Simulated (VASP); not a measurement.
# NiSi: self-consistent run, by LSFBXC

NiSi, Pmmn (no. 59), 4 atoms in the cell. PBE; PAW potentials Ni, Si (PBE set).

| LSFBXC | Pressure (GPa) | Gap on the mesh (eV) | Time (s) |
|---|---|---|---|
| default | 6.50 | 0.000 | 647 |
| .TRUE. | 6.46 | 0.000 | 705 |

## Input of the first row

INCAR:
```
SYSTEM = SiNi
PREC = Accurate ; ENCUT = 520
EDIFF = 1E-6 ; ISMEAR = 0
SIGMA = 0.02 ; LREAL = .FALSE.
LASPH = .TRUE. ; ALGO = Normal
NELM = 200 ; ISIF = 2
LWAVE = .FALSE. ; LCHARG = .FALSE.
LORBIT = 11 ; LMAXMIX = 4
LNONCOLLINEAR = .TRUE. ; MAGMOM = -0.727 -0.476 -0.031 -0.012 0.164 0.202 0 0 0 0 0 0
ISYM = -1
```

KPOINTS:
```
k-points
0
Gamma
  7 6 4
```

POSCAR:
```
SiNi
1.0
    2.9427706600      0.0000000000      0.0000000000
    0.0000000000      3.2803255400      0.0000000000
    0.0000000000      0.0000000000      4.6774467600
Ni Si
2 2
Direct
    0.5000000000      0.5000000000      0.3424955900
    0.0000000000      0.0000000000      0.6575044100
    0.5000000000      0.5000000000      0.8431431600
    0.0000000000      0.0000000000      0.1568568400
```

Commands:
```
cat potpaw_PBE.64/Ni/POTCAR potpaw_PBE.64/Si/POTCAR > POTCAR
mpirun -np 1 vasp_ncl > vasp.out
```

Changes of the last row against the first:
```
+ LSFBXC = True
```

VASP 6.6.1 took 647 s on 1 core (Intel Xeon Platinum 8259CL @ 2.50GHz (Skylake/Cascade Lake)), a shared host.
